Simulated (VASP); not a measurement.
# TiSb2 (I4/mcm) in VASP: a series of runs, part 2 of 2

VASP 6.6.1.

### Step 4. Single point, r2SCAN (20.38 Å³/atom)

This run uses another cell than the first one, of 20.38 Å³/atom.

POSCAR

```
TiSb2
1.0
   -3.2874319456      3.2874319456      2.8285509311
    3.2874319456     -3.2874319456      2.8285509311
    3.2874319456      3.2874319456     -2.8285509311
Ti Sb
2 4
Direct
    0.2500000000      0.2500000000      0.0000000000
    0.7500000000      0.7500000000      0.0000000000
    0.6522062477      0.1522062477      0.8044124954
    0.1522062477      0.3477937523      0.5000000000
    0.3477937523      0.8477937523      0.1955875046
    0.8477937523      0.6522062477      0.5000000000
```

INCAR.step1

```
SYSTEM = TiSb2
PREC     = Accurate       ! precision mode
ENCUT    = 520            ! plane-wave cutoff, eV
ISMEAR   = 0              ! smearing method
SIGMA    = 0.1            ! smearing width, eV
LREAL    = .False.        ! projectors in reciprocal space
LASPH    = .True.         ! aspherical terms in the spheres
NELM     = 80             ! most SCF steps
NBANDS   = 31             ! bands
GGA      = PE             ! functional
ALGO     = Normal         ! electronic algorithm
EDIFF    = 1E-4           ! SCF threshold, eV
LWAVE    = .True.         ! write WAVECAR
LCHARG   = .False.        ! write CHGCAR
```

INCAR.step2

```
SYSTEM = TiSb2
PREC     = Accurate       ! precision mode
ENCUT    = 520            ! plane-wave cutoff, eV
EDIFF    = 1E-7           ! SCF threshold, eV
ISMEAR   = 0              ! smearing method
SIGMA    = 0.1            ! smearing width, eV
LREAL    = .False.        ! projectors in reciprocal space
LASPH    = .True.         ! aspherical terms in the spheres
NELM     = 80             ! most SCF steps
ALGO     = Normal         ! electronic algorithm
ISIF     = 2              ! what is computed and relaxed
LWAVE    = .False.        ! write WAVECAR
LCHARG   = .True.         ! write CHGCAR
METAGGA  = R2SCAN         ! meta-GGA
LMIXTAU  = .True.       
LELF     = .True.         ! ELF
LVHAR    = .True.       
NBANDS   = 31             ! bands
ISTART   = 1
```

KPOINTS

```
Automatic mesh
0
Gamma
  8 8 8
  0 0 0
```

Potentials or basis: VASP PAW PBE potentials, release 64 (Ti_sv, Sb).

The run is started by

```
> cat potpaw_PBE.64/Ti_sv/POTCAR potpaw_PBE.64/Sb/POTCAR > POTCAR
> cp INCAR.step1 INCAR
> mpirun -np 1 vasp_std > vasp.out
> cp INCAR.step2 INCAR
> mpirun -np 1 vasp_std > vasp.out
```

OUTCAR:

```text
SYSTEM = TiSb2
   PREC = Accurate
   ENCUT = 520
   EDIFF = 1E-7
   ISMEAR = 0
   LREAL = .False.
   LASPH = .True.
   NELM = 80
   ISIF = 2
   METAGGA = R2SCAN
   ISTART = 1

 ion  position               nearest neighbor table
   1  0.250  0.250  0.000-   2 2.83   2 2.83   6 2.87   4 2.87   4 2.87   6 2.87   3 2.87   5 2.87
                             3 2.87   5 2.87
   2  0.750  0.750  0.000-   1 2.83   1 2.83   5 2.87   6 2.87   6 2.87   3 2.87   4 2.87   4 2.87
                             5 2.87   3 2.87
   3  0.652  0.152  0.804-   5 2.83   2 2.87   1 2.87   2 2.87   1 2.87   5 3.36   5 3.36   6 3.47
                             4 3.47   4 3.47   6 3.47   6 3.53   4 3.53   4 3.53   6 3.53
   4  0.152  0.348  0.500-   6 2.83   1 2.87   2 2.87   1 2.87   2 2.87   6 3.36   6 3.36   5 3.47
                             3 3.47   3 3.47   5 3.47   5 3.53   5 3.53   3 3.53   3 3.53
   5  0.348  0.848  0.196-   3 2.83   1 2.87   2 2.87   1 2.87   2 2.87   3 3.36   3 3.36   6 3.47
                             4 3.47   6 3.47   4 3.47   4 3.53   6 3.53   6 3.53   4 3.53
   6  0.848  0.652  0.500-   4 2.83   2 2.87   1 2.87   2 2.87   1 2.87   4 3.36   4 3.36   5 3.47
                             3 3.47   3 3.47   5 3.47   5 3.53   5 3.53   3 3.53   3 3.53

  LATTYP: Found a body centered tetragonal cell.
 ALAT       =     6.5748638912
 C/A-ratio  =     0.8604135319

  Lattice vectors:

 A1 = (  -3.2874319456,   3.2874319456,   2.8285509311)
 A2 = (   3.2874319456,  -3.2874319456,   2.8285509311)
 A3 = (   3.2874319456,   3.2874319456,  -2.8285509311)

Analysis of symmetry for initial positions (statically):
=====================================================================
 Subroutine PRICEL returns:
 Original cell was already a primitive cell.

 Routine SETGRP: Setting up the symmetry group for a
 body centered tetragonal supercell.

 Subroutine GETGRP returns: Found 16 space group operations
 (whereof  8 operations were pure point group operations)
 out of a pool of 16 trial point group operations.

The static configuration has the point symmetry C_4h.
 The point group associated with its full space group is D_4h.

Analysis of symmetry for dynamics (positions and initial velocities):
[... 145 lines left out ...]
   METAGGA = R2SCAN    functional components
   LHFCALC =     F    Hartree Fock is set to
   AEXX    =    0.0000 exact exchange contribution
   IVDW    =     0    specifies the selected vdW correction
   LEPSILON=     F    determine dielectric tensor
   LRPA    =     F    only Hartree local field effects (RPA)
 non-spin polarized calculation
 Gauss-broadening in eV      SIGMA  =   0.10
  energy-cutoff  :      520.00
  volume of cell :      122.27
 maximum number of plane-waves:      3330
   NGX = 21   NGY = 21   NGZ = 21

 number of electron      44.0000001 magnetization

 Free energy of the ion-electron system (eV)
  ---------------------------------------------------
  ext. energy  EPLUGINS =         0.00000000
  ---------------------------------------------------
  free energy    TOTEN  =      -131.05949496 eV

  energy without entropy =     -131.05269784  energy(sigma->0) =     -131.05609640

 E-fermi :  10.4797     XC(G=0): -11.8944

 val. band max:       10.4491445651   @ k =  -0.2500  -0.3750   0.2500
 cond. band min:      10.4956128605   @ k =   0.3750   0.2500   0.1250
 fundamental gap:      0.0464682953
 Fermi energy:        10.4796948184

 k-point     1 :       0.0000    0.0000    0.0000
  band No.  band energies     occupation
      1     -48.8364      2.00000
      2     -48.7750      2.00000
      3     -24.2540      2.00000
      4     -24.1420      2.00000
      5     -24.1420      2.00000
      6     -24.0834      2.00000
[... 805 lines left out ...]
     30      13.0901      0.00000
     31      13.6881      0.00000

 [... further k-points ...]

------------------------ aborting loop because EDIFF is reached ----------------------------------------

  FORCE on cell =-STRESS in cart. coord.  units (eV):
  Direction    XX          YY          ZZ          XY          YZ          ZX
  --------------------------------------------------------------------------------------
  -------------------------------------------------------------------------------------
  Total        5.3339159      5.3339159      5.1328977      0.0000000      0.0000000     -0.0000000
  in kB       69.8906706     69.8906706     67.2567150      0.0000000      0.0000000     -0.0000000
  external PRESSURE =      69.0126854 kB  Pullay stress =       0.0000000 kB

 VOLUME and BASIS-vectors are now :
 -----------------------------------------------------------------------------
  energy-cutoff  :      520.00
  volume of cell :      122.27
      direct lattice vectors                 reciprocal lattice vectors
    -3.287431946  3.287431946  2.828550931     0.000000000  0.152094403  0.176768958
     3.287431946 -3.287431946  2.828550931     0.152094403  0.000000000  0.176768958
     3.287431946  3.287431946 -2.828550931     0.152094403  0.152094403  0.000000000

 POSITION                                       TOTAL-FORCE (eV/Angst)
 -----------------------------------------------------------------------------------
      0.00000      0.00000      1.41428        -0.000000      0.000000      0.000000
      0.00000      0.00000      4.24283         0.000000      0.000000      0.000000
      1.00074      4.28817      0.00000         0.014219      0.014219      0.000000
      2.28670      1.00074      0.00000        -0.014219      0.014219     -0.000000
      2.28670     -1.00074      2.82855        -0.014219     -0.014219     -0.000000
      1.00074      2.28670      2.82855         0.014219     -0.014219     -0.000000
 -----------------------------------------------------------------------------------
    total drift:                               -0.000000     -0.000000      0.000000

  FREE ENERGIE OF THE ION-ELECTRON SYSTEM (eV)
  ---------------------------------------------------
  free  energy   TOTEN  =      -131.0594949648 eV

  energy  without entropy=     -131.0526978440  energy(sigma->0) =     -131.05609640
```

Wall time 10 min (1 thread of Intel Xeon Platinum 8488C (Sapphire Rapids), shared host); peak memory 0.38 GiB.

What came out:

```yaml
Free_energy: -131.0595 eV
Pressure: 6.9 GPa
Largest_force: 0.020 eV/Å
Band_gap_on_the_k_mesh: zero (bands 22 and 23 overlap by 0.58 eV)
```

Forces on the atoms (eV/Å):
```
Ti   0.000  0.000  0.000
Ti   0.000  0.000  0.000
Sb   0.014  0.014  0.000
Sb  -0.014  0.014  0.000
Sb  -0.014 -0.014  0.000
Sb   0.014 -0.014  0.000
```

Stress tensor (GPa, compression positive):
```
6.99 0.00 0.00
0.00 6.99 0.00
0.00 0.00 6.73
```

Levels at points of the mesh, in eV from the Fermi level:
```
           k point  band 18  band 19  band 20  band 21  band 22  band 23  band 24  band 25  band 26  band 27
(0.00, 0.00, 0.00)    -3.44    -3.44    -2.77    -1.92    -1.11     0.46     0.96     1.78     1.78     2.10
(0.50, 0.00, 0.00)    -2.15    -1.39    -1.39    -0.70    -0.70     0.61     0.61     1.03     1.03     2.18
(0.50, 0.50, 0.00)    -2.94    -2.77    -2.12    -0.90    -0.77     0.53     0.83     1.25     2.18     2.27
(0.50, 0.50, 0.50)    -2.27    -0.87    -0.72    -0.52     0.59     0.59     0.71     0.86     2.26     2.26
```

Caveat: the cell stands under pressure; the PAW data sets were made with another functional, which shifts forces and pressure a little; spin-orbit coupling is left out, which moves the levels of the heavy elements.

### Step 5. Single point, r2SCAN (21.03 Å³/atom)

This run uses another cell than the first one, of 21.03 Å³/atom.

POSCAR

```
TiSb2
1.0
   -3.3169944808      3.3169944808      2.8670279589
    3.3169944808     -3.3169944808      2.8670279589
    3.3169944808      3.3169944808     -2.8670279589
Ti Sb
2 4
Direct
    0.2500000000      0.2500000000      0.0000000000
    0.7500000000      0.7500000000      0.0000000000
    0.6519935137      0.1519935137      0.8039870275
    0.1519935137      0.3480064863      0.5000000000
    0.3480064863      0.8480064863      0.1960129725
    0.8480064863      0.6519935137      0.5000000000
```

INCAR.step1

```
PREC     = Accurate       # precision mode
ENCUT    = 520            # plane-wave cutoff, eV
ISMEAR   = 0              # smearing method
SIGMA    = 0.1            # smearing width, eV
LREAL    = F              # projectors in reciprocal space
LASPH    = T              # aspherical terms in the spheres
NELM     = 80             # most SCF steps
NBANDS   = 31             # bands
GGA      = PE             # functional
ALGO     = Normal         # electronic algorithm
EDIFF    = 1E-4           # SCF threshold, eV
LWAVE    = T              # write WAVECAR
LCHARG   = F              # write CHGCAR
```

INCAR.step2

```
PREC     = Accurate       # precision mode
ENCUT    = 520            # plane-wave cutoff, eV
EDIFF    = 1E-7           # SCF threshold, eV
ISMEAR   = 0              # smearing method
SIGMA    = 0.1            # smearing width, eV
LREAL    = F              # projectors in reciprocal space
LASPH    = T              # aspherical terms in the spheres
NELM     = 80             # most SCF steps
ALGO     = Normal         # electronic algorithm
ISIF     = 2              # what is computed and relaxed
LWAVE    = F              # write WAVECAR
LCHARG   = F              # write CHGCAR
METAGGA  = R2SCAN         # meta-GGA
LMIXTAU  = T            
NBANDS   = 31             # bands
ISTART   = 1
```

KPOINTS

```
Automatic mesh
0
Gamma
  8 8 8
```

Potentials or basis: VASP PAW PBE potentials, release 64 (Ti_sv, Sb).

The run is started by

```
> cat potpaw_PBE.64/Ti_sv/POTCAR potpaw_PBE.64/Sb/POTCAR > POTCAR
> cp INCAR.step1 INCAR
> mpirun -np 1 vasp_std > vasp.out
> cp INCAR.step2 INCAR
> mpirun -np 1 vasp_std > vasp.out
```

OUTCAR:

```text
PREC = Accurate
   ENCUT = 520
   EDIFF = 1E-7
   ISMEAR = 0
   LREAL = F
   LASPH = T
   NELM = 80
   ISIF = 2
   METAGGA = R2SCAN
   ISTART = 1

 ion  position               nearest neighbor table
   1  0.250  0.250  0.000-   2 2.87   2 2.87   5 2.90   3 2.90   3 2.90   5 2.90   4 2.90   6 2.90
                             4 2.90   6 2.90
   2  0.750  0.750  0.000-   1 2.87   1 2.87   5 2.90   3 2.90   3 2.90   5 2.90   6 2.90   4 2.90
                             4 2.90   6 2.90
   3  0.652  0.152  0.804-   5 2.85   2 2.90   1 2.90   2 2.90   1 2.90   5 3.41   5 3.41   4 3.51
                             6 3.51   6 3.51   4 3.51   4 3.56   6 3.56   6 3.56   4 3.56
   4  0.152  0.348  0.500-   6 2.85   1 2.90   2 2.90   1 2.90   2 2.90   6 3.41   6 3.41   3 3.51
                             5 3.51   3 3.51   5 3.51   3 3.56   5 3.56   5 3.56   3 3.56
   5  0.348  0.848  0.196-   3 2.85   1 2.90   2 2.90   1 2.90   2 2.90   3 3.41   3 3.41   6 3.51
                             4 3.51   6 3.51   4 3.51   6 3.56   4 3.56   6 3.56   4 3.56
   6  0.848  0.652  0.500-   4 2.85   2 2.90   1 2.90   2 2.90   1 2.90   4 3.41   4 3.41   3 3.51
                             5 3.51   3 3.51   5 3.51   3 3.56   5 3.56   3 3.56   5 3.56

  LATTYP: Found a body centered tetragonal cell.
 ALAT       =     6.6339889616
 C/A-ratio  =     0.8643451099

  Lattice vectors:

 A1 = (  -3.3169944808,   3.3169944808,   2.8670279589)
[... 199 lines left out ...]
      3     -24.7445      2.00000
      4     -24.6574      2.00000
      5     -24.6574      2.00000
      6     -24.6068      2.00000
[... 805 lines left out ...]
     30      12.5240      0.00000
     31      13.1349      0.00000

 [... further k-points ...]

------------------------ aborting loop because EDIFF is reached ----------------------------------------

  FORCE on cell =-STRESS in cart. coord.  units (eV):
  Direction    XX          YY          ZZ          XY          YZ          ZX
  --------------------------------------------------------------------------------------
  -------------------------------------------------------------------------------------
  Total        2.6491572      2.6491572      2.4580921      0.0000000      0.0000000     -0.0000000
  in kB       33.6385213     33.6385213     31.2124111      0.0000000      0.0000000     -0.0000000
  external PRESSURE =      32.8298179 kB  Pullay stress =       0.0000000 kB

 VOLUME and BASIS-vectors are now :
 -----------------------------------------------------------------------------
  energy-cutoff  :      520.00
  volume of cell :      126.18
      direct lattice vectors                 reciprocal lattice vectors
    -3.316994481  3.316994481  2.867027959     0.000000000  0.150738870  0.174396625
     3.316994481 -3.316994481  2.867027959     0.150738870  0.000000000  0.174396625
     3.316994481  3.316994481 -2.867027959     0.150738870  0.150738870  0.000000000

 POSITION                                       TOTAL-FORCE (eV/Angst)
 -----------------------------------------------------------------------------------
      0.00000      0.00000      1.43351        -0.000000      0.000000     -0.000000
      0.00000      0.00000      4.30054        -0.000000      0.000000     -0.000000
      1.00832      4.32532     -0.00000         0.011949      0.011949     -0.000000
      2.30867      1.00832      0.00000        -0.011949      0.011949     -0.000000
      2.30867     -1.00832      2.86703        -0.011949     -0.011949      0.000000
      1.00832      2.30867      2.86703         0.011949     -0.011949     -0.000000
 -----------------------------------------------------------------------------------
    total drift:                               -0.000000     -0.000000      0.000000

  FREE ENERGIE OF THE ION-ELECTRON SYSTEM (eV)
  ---------------------------------------------------
  free  energy   TOTEN  =      -131.1821922043 eV

  energy  without entropy=     -131.1756230611  energy(sigma->0) =     -131.17890763
```

OUTCAR.step1:

```text
PREC = Accurate
   ENCUT = 520
   ISMEAR = 0
   LREAL = F
[... 1062 lines left out ...]
      1.00832      4.32532     -0.00000         0.097635      0.097635     -0.000000
      2.30867      1.00832      0.00000        -0.097635      0.097635      0.000000
      2.30867     -1.00832      2.86703        -0.097635     -0.097635      0.000000
      1.00832      2.30867      2.86703         0.097635     -0.097635      0.000000
 -----------------------------------------------------------------------------------
    total drift:                               -0.000000     -0.000000      0.000000

  FREE ENERGIE OF THE ION-ELECTRON SYSTEM (eV)
  ---------------------------------------------------
  free  energy   TOTEN  =       -34.5236143273 eV

  energy  without entropy=      -34.5162981388  energy(sigma->0) =      -34.51995623
```

It took 43 min on 1 thread of Intel Xeon 8259CL, shared host; peak memory 0.42 GiB.

Results:

- Free energy: -131.1822 eV
- Pressure: 3.3 GPa
- Largest force: 0.017 eV/Å
- Band gap on the k mesh: zero (bands 22 and 23 overlap by 0.57 eV)

Forces in eV/Å, atoms in the order of the input:
```
Ti   0.000  0.000  0.000
Ti   0.000  0.000  0.000
Sb   0.012  0.012  0.000
Sb  -0.012  0.012  0.000
Sb  -0.012 -0.012  0.000
Sb   0.012 -0.012  0.000
```

Caveat: the cell stands under pressure; the PAW data sets were made with another functional, which shifts forces and pressure a little; spin-orbit coupling is left out, which moves the levels of the heavy elements.

### Step 6. The runs side by side

| cell | gap on the mesh (eV) | pressure (GPa) | largest force (eV/Å) |
| --- | --- | --- | --- |
| a = 5.327 Å, angles 105.5, 105.5, 117.8°, 6 atoms, atomic positions A | none | 16.2 | 0.03 |
| a = 5.385 Å, angles 105.6, 105.6, 117.6°, 6 atoms, atomic positions B | none | 11.2 | 0.03 |
| a = 5.442 Å, angles 105.7, 105.7, 117.4°, 6 atoms, atomic positions C | none | 6.9 | 0.02 |
| a = 5.498 Å, angles 105.8, 105.8, 117.1°, 6 atoms, atomic positions D | none | 3.3 | 0.02 |

Alike in all rows: task single point; level r2SCAN; potentials or basis VASP PAW PBE potentials, release 64 (Ti_sv, Sb); no spin polarisation; k mesh 8 × 8 × 8; cutoff (eV) 520; smearing gaussian 0.1 eV.

Caveats: the cell stands under pressure; the PAW data sets were made with another functional, which shifts forces and pressure a little; spin-orbit coupling is left out, which moves the levels of the heavy elements.

Absolute energies hang on the potentials; compare differences alone.

The gap in the log of VASP goes by the Fermi energy; the results here count the filled bands.